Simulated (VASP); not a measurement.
Set up this calculation in VASP 6.6.1, as the native input.

- Task: single point
- Functional: LDA
- Potentials or basis: VASP PAW LDA potentials, release 64 (Si)
- Cutoff: 500 eV
- k mesh: 18 × 18 × 18
- Occupations: gaussian, width 0.1 eV
- Spin: no spin polarisation
- Dipole correction: no
- Further INCAR settings: ALGO = Normal; EDIFF = 1e-06; NBANDS = 11

The structure of Si lies in POSCAR:

```
Si
1.0
   -2.3824154563      2.3824154563      1.3052992317
    2.3824154563     -2.3824154563      1.3052992317
    2.3824154563      2.3824154563     -1.3052992317
Si
2
Direct
    0.2500000000      0.7500000000      0.5000000000
    0.5000000000      0.5000000000      0.0000000000
```

The input as run:

INCAR

```
  PREC = Accurate
  ENCUT = 500
  EDIFF = 1E-6
  ISMEAR = 0
  SIGMA = 0.1
  LREAL = False
  LASPH = True
  NELM = 120
  ALGO = Normal
  ISIF = 2
  LWAVE = False
  LCHARG = False
  NBANDS = 11
  GGA_COMPAT = False
```

KPOINTS

```
Automatic mesh
0
Gamma
  18 18 18
```

Potentials or basis: VASP PAW LDA potentials, release 64 (Si).

Launch:

```bash
$ cat potpaw_LDA.64/Si/POTCAR > POTCAR
$ mpirun -np 1 vasp_std > vasp.out
```

It gave:

The pressure is 0.1 GPa and the band gap on the k mesh is zero (band 4 reaches 11.56 eV, above the bottom of band 5 at 5.04 eV).

Wall time 4.2 min on 1 thread of AMD EPYC 7R13, on a shared host, peak memory 0.2 GiB.
